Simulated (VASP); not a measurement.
ScZn, 2 atoms in the cell. It takes space group Pm-3m (No. 221, cubic). Conventional cell: a = 3.355 Å, b = 3.355 Å, c = 3.355 Å, α = 90.00°, β = 90.00°, γ = 90.00°. Zn (site symmetry m-3m) is surrounded by 8 Sc at 2.91 Å. Sc (site symmetry m-3m) is surrounded by 8 Zn at 2.91 Å. 

```yaml
Program: VASP 6.6.1
Task: single point
Functional: PBE
Potentials_or_basis: VASP PAW PBE potentials, release 64 (Zn, Sc_sv)
Cutoff: 520 eV
k_mesh: 10 × 10 × 10
Occupations: fermi-dirac, width 0.1 eV
Spin: no spin polarisation
Dipole_correction: no
Further_INCAR_settings: ALGO = Fast; EDIFF = 1e-06; NBANDS = 18
```

Potentials or basis: VASP PAW PBE potentials, release 64 (Zn, Sc_sv).

Run with:

```bash
$ cat potpaw_PBE.64/Zn/POTCAR potpaw_PBE.64/Sc_sv/POTCAR > POTCAR
$ mpirun -np 1 vasp_std > vasp.out
```

Hardware: 1 thread of Intel(R) Xeon(R) Platinum 8259CL CPU @ 2.50GHz (Skylake/Cascade Lake), on a shared host.

**Question.** Estimate the wall time of this run.

**Answer.** It took 44 s on 1 thread of Intel(R) Xeon(R) Platinum 8259CL CPU @ 2.50GHz (Skylake/Cascade Lake), with other jobs on the host, peak memory 0.18 GiB. Counts: scf iterations 16, k points 56.
